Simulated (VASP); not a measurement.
# IrO2 (P4_2/mnm) in VASP: single point with PBEsol

Aim: the single point of IrO2 with PBEsol.

All numbers are computed with VASP 6.6.1; they aren't measurements. Logs are shortened: lines on timing, memory, paths and dates and some standing lists are left out, and cuts for length are marked.

## (1) The cell of the first run

Symmetry: P4_2/mnm, No. 136, tetragonal system. Conventional cell: a = 4.361 Å, b = 4.361 Å, c = 3.123 Å, α = 90.00°, β = 90.00°, γ = 90.00°. Ir (site symmetry mmm) has 6 O at 1.91 to 1.95 Å within 2.5 Å. O (site symmetry m2m) has 3 Ir at 1.91 to 1.95 Å and 1 O at 2.35 Å within 2.5 Å.

## (2) Single point, PBEsol

Input file INCAR:

```
ALGO = Normal
EDIFF = 1E-6
ENCUT = 520
GGA = PS
ISIF = 2
ISMEAR = -1
LASPH = T
LCHARG = F
LREAL = F
LWAVE = F
NBANDS = 30
NELM = 80
PREC = Accurate
SIGMA = 0.05
```

Input file KPOINTS:

```
k-points
0
Gamma
  10 10 14
```

Input file POSCAR:

```
IrO2
1.0
    4.3609251144      0.0000000000      0.0000000000
    0.0000000000      4.3609251144      0.0000000000
    0.0000000000      0.0000000000      3.1233351542
Ir O
2 4
Direct
    0.0000000000      0.0000000000      0.0000000000
    0.5000000000      0.5000000000      0.5000000000
    0.3097058793      0.3097058793      0.0000000000
    0.1902941207      0.8097058793      0.5000000000
    0.6902941207      0.6902941207      0.0000000000
    0.8097058793      0.1902941207      0.5000000000
```

Potentials or basis: VASP PAW PBE potentials, release 64 (Ir, O).

On the command line:

```sh
> cat potpaw_PBE.64/Ir/POTCAR potpaw_PBE.64/O/POTCAR > POTCAR
> mpirun -np 1 vasp_std > vasp.out
```

OUTCAR:

```text
EDIFF = 1E-6
   ENCUT = 520
   GGA = PS
   ISIF = 2
   ISMEAR = -1
   LASPH = T
   LREAL = F
   NELM = 80
   PREC = Accurate

 ion  position               nearest neighbor table
   1  0.000  0.000  0.000-   3 1.91   5 1.91   4 1.95   6 1.95   4 1.95   6 1.95
   2  0.500  0.500  0.500-   4 1.91   6 1.91   5 1.95   3 1.95   3 1.95   5 1.95
   3  0.310  0.310  0.000-   1 1.91   2 1.95   2 1.95
   4  0.190  0.810  0.500-   2 1.91   1 1.95   1 1.95
   5  0.690  0.690  0.000-   1 1.91   2 1.95   2 1.95
   6  0.810  0.190  0.500-   2 1.91   1 1.95   1 1.95

  LATTYP: Found a simple tetragonal cell.
 ALAT       =     4.3609251144
 C/A-ratio  =     0.7162093070

  Lattice vectors:

 A1 = (   4.3609251144,   0.0000000000,   0.0000000000)
 A2 = (   0.0000000000,   4.3609251144,   0.0000000000)
 A3 = (   0.0000000000,   0.0000000000,   3.1233351542)

Analysis of symmetry for initial positions (statically):
=====================================================================
 Subroutine PRICEL returns:
 Original cell was already a primitive cell.

 Routine SETGRP: Setting up the symmetry group for a
 simple tetragonal supercell.

 Subroutine GETGRP returns: Found 16 space group operations
 (whereof  8 operations were pure point group operations)
 out of a pool of 16 trial point group operations.

The static configuration has the point symmetry D_2h.
 The point group associated with its full space group is D_4h.

Analysis of symmetry for dynamics (positions and initial velocities):
=====================================================================
 Subroutine PRICEL returns:
 Original cell was already a primitive cell.

 Routine SETGRP: Setting up the symmetry group for a
 simple tetragonal supercell.

 Subroutine GETGRP returns: Found 16 space group operations
 (whereof  8 operations were pure point group operations)
 out of a pool of 16 trial point group operations.

The dynamic configuration has the point symmetry D_2h.
 The point group associated with its full space group is D_4h.

 Subroutine INISYM returns: Found 16 space group operations
 (whereof  8 operations are pure point group operations),
 and found     1 'primitive' translations

----------------------------------------------------------------------------------------

                                     Primitive cell

  volume of cell :      59.3986

  direct lattice vectors                    reciprocal lattice vectors
     4.360925114  0.000000000  0.000000000     0.229309143  0.000000000  0.000000000
     0.000000000  4.360925114  0.000000000     0.000000000  0.229309143  0.000000000
     0.000000000  0.000000000  3.123335154     0.000000000  0.000000000  0.320170571

  length of vectors
     4.360925114  4.360925114  3.123335154     0.229309143  0.229309143  0.320170571

  position of ions in fractional coordinates (direct lattice)
     0.000000000  0.000000000  0.000000000
     0.500000000  0.500000000  0.500000000
     0.309705879  0.309705879  0.000000000
     0.190294121  0.809705879  0.500000000
     0.690294121  0.690294121  0.000000000
     0.809705879  0.190294121  0.500000000

  ion indices of the primitive-cell ions
   primitive index   ion index
                 1           1
                 2           2
                 3           3
                 4           4
                 5           5
                 6           6

----------------------------------------------------------------------------------------

 KPOINTS: k-points

Automatic generation of k-mesh.
 Grid dimensions read from file:
 generate k-points for:   10   10   14

 Generating k-lattice:

  Cartesian coordinates                     Fractional coordinates (reciprocal lattice)
     0.022930914  0.000000000  0.000000000     0.100000000  0.000000000  0.000000000
     0.000000000  0.022930914  0.000000000     0.000000000  0.100000000  0.000000000
     0.000000000  0.000000000  0.022869327     0.000000000  0.000000000  0.071428571

  Length of vectors
     0.022930914  0.022930914  0.022869327

  Shift w.r.t. Gamma in fractional coordinates (k-lattice)
     0.000000000  0.000000000  0.000000000

 Subroutine IBZKPT returns following result:
 ===========================================

 Found    168 irreducible k-points:

 Following reciprocal coordinates:
            Coordinates               Weight
  0.000000  0.000000  0.000000      1.000000
  0.100000  0.000000  0.000000      4.000000
  0.200000  0.000000  0.000000      4.000000
  0.300000  0.000000  0.000000      4.000000
  0.400000  0.000000  0.000000      4.000000
  0.500000  0.000000  0.000000      2.000000
[... 16 lines left out ...]
  0.100000  0.000000  0.071429      8.000000
  0.200000  0.000000  0.071429      8.000000
 [... further k-points ...]
   k-points           NKPTS =    168   k-points in BZ     NKDIM =    168   number of bands    NBANDS=     30
   number of dos      NEDOS =    301   number of ions     NIONS =      6
   total plane-waves  NPLWV =  24576
   dimension x,y,z NGX =    32 NGY =   32 NGZ =   24
   dimension x,y,z NGXF=    64 NGYF=   64 NGZF=   48
   ions per type =               2   4
   NGX,Y,Z   is equivalent  to a cutoff of  12.20, 12.20, 12.77 a.u.
   NGXF,Y,Z  is equivalent  to a cutoff of  24.40, 24.40, 25.55 a.u.
 SYSTEM =  unknown system
   PREC   = accura    normal or accurate (medium, high low for compatibility)
   ISTART =      0    job   : 0-new  1-cont  2-samecut
   ICHARG =      2    charge: 1-file 2-atom 10-const
   ISPIN  =      1    spin polarized calculation?
   LNONCOLLINEAR =      F non collinear calculations
   LSORBIT =      F    spin-orbit coupling
   LASPH  =      T    aspherical Exc in radial PAW
   ENCUT  =  520.0 eV  38.22 Ry    6.18 a.u.   8.11  8.11  5.81*2*pi/ulx,y,z
   NELM   =     80;   NELMIN=  2; NELMDL= -5     # of ELM steps
   EDIFF  = 0.1E-05   stopping-criterion for ELM
   LREAL  =      F    real-space projection
   EDIFFG = 0.1E-04   stopping-criterion for IOM
   NSW    =      0    number of steps for IOM
   IBRION =     -1    ionic relax: 0-MD 1-quasi-New 2-CG
   NFREE  =      0    steps in history (QN), initial steepest desc. (CG)
   ISIF   =      2    stress and relaxation
   ISYM   =      2    0-nonsym 1-usesym 2-fastsym
   POTIM  = 0.5000    time-step for ionic-motion
   TEBEG  =    0.0;   TEEND  =   0.0 temperature during run
   PSTRESS=    0.0 pullay stress
   NELECT =      42.0000    total number of electrons
   NUPDOWN=      -1.0000    fix difference up-down
   EMIN   =  10.00;   EMAX   =-10.00  energy-range for DOS
   EFERMI =   0.00;   METHOD = LEGACY
   ISMEAR =    -1;   SIGMA  =   0.05  broadening in eV -4-tet -1-fermi 0-gaus
   EFERMI_NEDOS =   21; number of points for ismear=-14 and -15
   IALGO  =     38    algorithm
   IMIX   =      4    mixing-type and parameters
     AMIX     =   0.40;   BMIX     =  1.00
     AMIX_MAG =   1.60;   BMIX_MAG =  1.00
  volume/ion in A,a.u.               =       9.90        66.81
  Fermi-wavevector in a.u.,A,eV,Ry     =   1.458476  2.756120 28.941667  2.127152
  Thomas-Fermi vector in A             =   2.575156
   LORBIT       =      0    0 simple, 1 ext, 2 COOP (PROOUT), +10 PAW based schemes
   GGA     = PS    functional components
   LHFCALC =     F    Hartree Fock is set to
   AEXX    =    0.0000 exact exchange contribution
   IVDW    =     0    specifies the selected vdW correction
   LEPSILON=     F    determine dielectric tensor
   LRPA    =     F    only Hartree local field effects (RPA)
 non-spin polarized calculation
  energy-cutoff  :      520.00
  volume of cell :       59.40
 maximum number of plane-waves:      1660
   NGX = 17   NGY = 17   NGZ = 11

 number of electron      41.9999996 magnetization

 Free energy of the ion-electron system (eV)
  ---------------------------------------------------
  ext. energy  EPLUGINS =         0.00000000
  ---------------------------------------------------
  free energy    TOTEN  =       -45.26243385 eV

  energy without entropy =      -45.24081907  energy(sigma->0) =      -45.25162646

 E-fermi :   7.2291     XC(G=0): -12.7097

 val. band max:        7.2135932915   @ k =   0.5000   0.3000   0.0714
 cond. band min:       7.2300201223   @ k =   0.3000   0.1000   0.3571
 fundamental gap:      0.0164268308
 Fermi energy:         7.2290714805

 k-point     1 :       0.0000    0.0000    0.0000
  band No.  band energies     occupation
      1     -14.8113      2.00000
      2     -13.4624      2.00000
      3     -12.0540      2.00000
      4     -12.0540      2.00000
      5      -3.5263      2.00000
      6      -3.3407      2.00000
[... 22 lines left out ...]
     29      15.5917      0.00000
     30      19.7784      0.00000

 k-point     2 :       0.1000    0.0000    0.0000
  band No.  band energies     occupation
      1     -14.7652      2.00000
      2     -13.4526      2.00000
      3     -12.1249      2.00000
      4     -12.0885      2.00000
      5      -3.4066      2.00000
      6      -3.2485      2.00000
[... 22 lines left out ...]
     29      15.6434      0.00000
     30      19.6776      0.00000

 k-point     3 :       0.2000    0.0000    0.0000
  band No.  band energies     occupation
      1     -14.6302      2.00000
      2     -13.4341      2.00000
      3     -12.3088      2.00000
      4     -12.1844      2.00000
      5      -3.0751      2.00000
      6      -2.9852      2.00000
[... 22 lines left out ...]
     29      15.8226      0.00000
     30      19.3667      0.00000

 k-point     4 :       0.3000    0.0000    0.0000
  band No.  band energies     occupation
      1     -14.4157      2.00000
      2     -13.4491      2.00000
      3     -12.5206      2.00000
      4     -12.3211      2.00000
      5      -2.6104      2.00000
      6      -2.5931      2.00000
[... 22 lines left out ...]
     29      16.1759      0.00000
     30      18.8425      0.00000

 k-point     5 :       0.4000    0.0000    0.0000
  band No.  band energies     occupation
      1     -14.1405      2.00000
      2     -13.5798      2.00000
      3     -12.6319      2.00000
      4     -12.4701      2.00000
      5      -2.1671      2.00000
      6      -2.1487      2.00000
[... 22 lines left out ...]
     29      16.7207      0.00000
     30      18.1580      0.00000
[... 526 lines left out ...]
     29      17.1117      0.00000
     30      17.1117      0.00000

 k-point    22 :       0.0000    0.0000    0.0714
  band No.  band energies     occupation
      1     -14.7557      2.00000
      2     -13.4295      2.00000
      3     -12.0907      2.00000
      4     -12.0907      2.00000
      5      -3.4520      2.00000
      6      -3.2852      2.00000
[... 22 lines left out ...]
     29      15.8279      0.00000
     30      19.7208      0.00000

 k-point    23 :       0.1000    0.0000    0.0714
  band No.  band energies     occupation
      1     -14.7102      2.00000
      2     -13.4190      2.00000
      3     -12.1601      2.00000
      4     -12.1241      2.00000
      5      -3.3360      2.00000
      6      -3.1941      2.00000
[... 22 lines left out ...]
     29      15.8732      0.00000
     30      19.6286      0.00000

 k-point    24 :       0.2000    0.0000    0.0714
  band No.  band energies     occupation
      1     -14.5767      2.00000
      2     -13.3974      2.00000
      3     -12.3414      2.00000
      4     -12.2172      2.00000
      5      -3.0139      2.00000
      6      -2.9332      2.00000
[... 22 lines left out ...]
     29      16.0340      0.00000
     30      19.3492      0.00000

 [... further k-points ...]
[... 5 lines left out ...]
  --------------------------------------------------------------------------------------
  -------------------------------------------------------------------------------------
  Total        8.7247121      8.7247121      9.2592302     -0.0000000      0.0000000      0.0000000
  in kB      235.3346297    235.3346297    249.7523694     -0.0000000      0.0000000      0.0000000
  external PRESSURE =     240.1405429 kB  Pullay stress =       0.0000000 kB

 VOLUME and BASIS-vectors are now :
 -----------------------------------------------------------------------------
  energy-cutoff  :      520.00
  volume of cell :       59.40
      direct lattice vectors                 reciprocal lattice vectors
     4.360925114  0.000000000  0.000000000     0.229309143  0.000000000  0.000000000
     0.000000000  4.360925114  0.000000000     0.000000000  0.229309143  0.000000000
     0.000000000  0.000000000  3.123335154     0.000000000  0.000000000  0.320170571

 POSITION                                       TOTAL-FORCE (eV/Angst)
 -----------------------------------------------------------------------------------
      0.00000      0.00000      0.00000         0.000000      0.000000      0.000000
      2.18046      2.18046      1.56167         0.000000      0.000000      0.000000
      1.35060      1.35060      0.00000         0.003564      0.003564     -0.000000
      0.82986      3.53107      1.56167        -0.003564      0.003564     -0.000000
      3.01032      3.01032      0.00000        -0.003564     -0.003564      0.000000
      3.53107      0.82986      1.56167         0.003564     -0.003564      0.000000
 -----------------------------------------------------------------------------------
    total drift:                               -0.000000      0.000000     -0.000000

  FREE ENERGIE OF THE ION-ELECTRON SYSTEM (eV)
  ---------------------------------------------------
  free  energy   TOTEN  =       -45.2624338548 eV

  energy  without entropy=      -45.2408190723  energy(sigma->0) =      -45.25162646
```

Wall time 2.9 min (1 thread of Intel Xeon Platinum 8259CL at 2.50GHz (Skylake/Cascade Lake), shared host); peak memory 0.35 GiB.

Results:

```
Free energy            : -45.2624 eV
Pressure               : 24.0 GPa
Largest force          : 0.005 eV/Å
Band gap on the k mesh : zero (bands 21 and 22 overlap by 1.46 eV)
```

Forces in eV/Å, atoms in the order of the input:
```
Ir   0.000  0.000  0.000
Ir   0.000  0.000  0.000
O    0.004  0.004  0.000
O   -0.004  0.004  0.000
O   -0.004 -0.004  0.000
O    0.004 -0.004  0.000
```

Caveat: the PAW data sets were made with another functional, which shifts forces and pressure a little; spin-orbit coupling is left out, which moves the levels of the heavy elements.
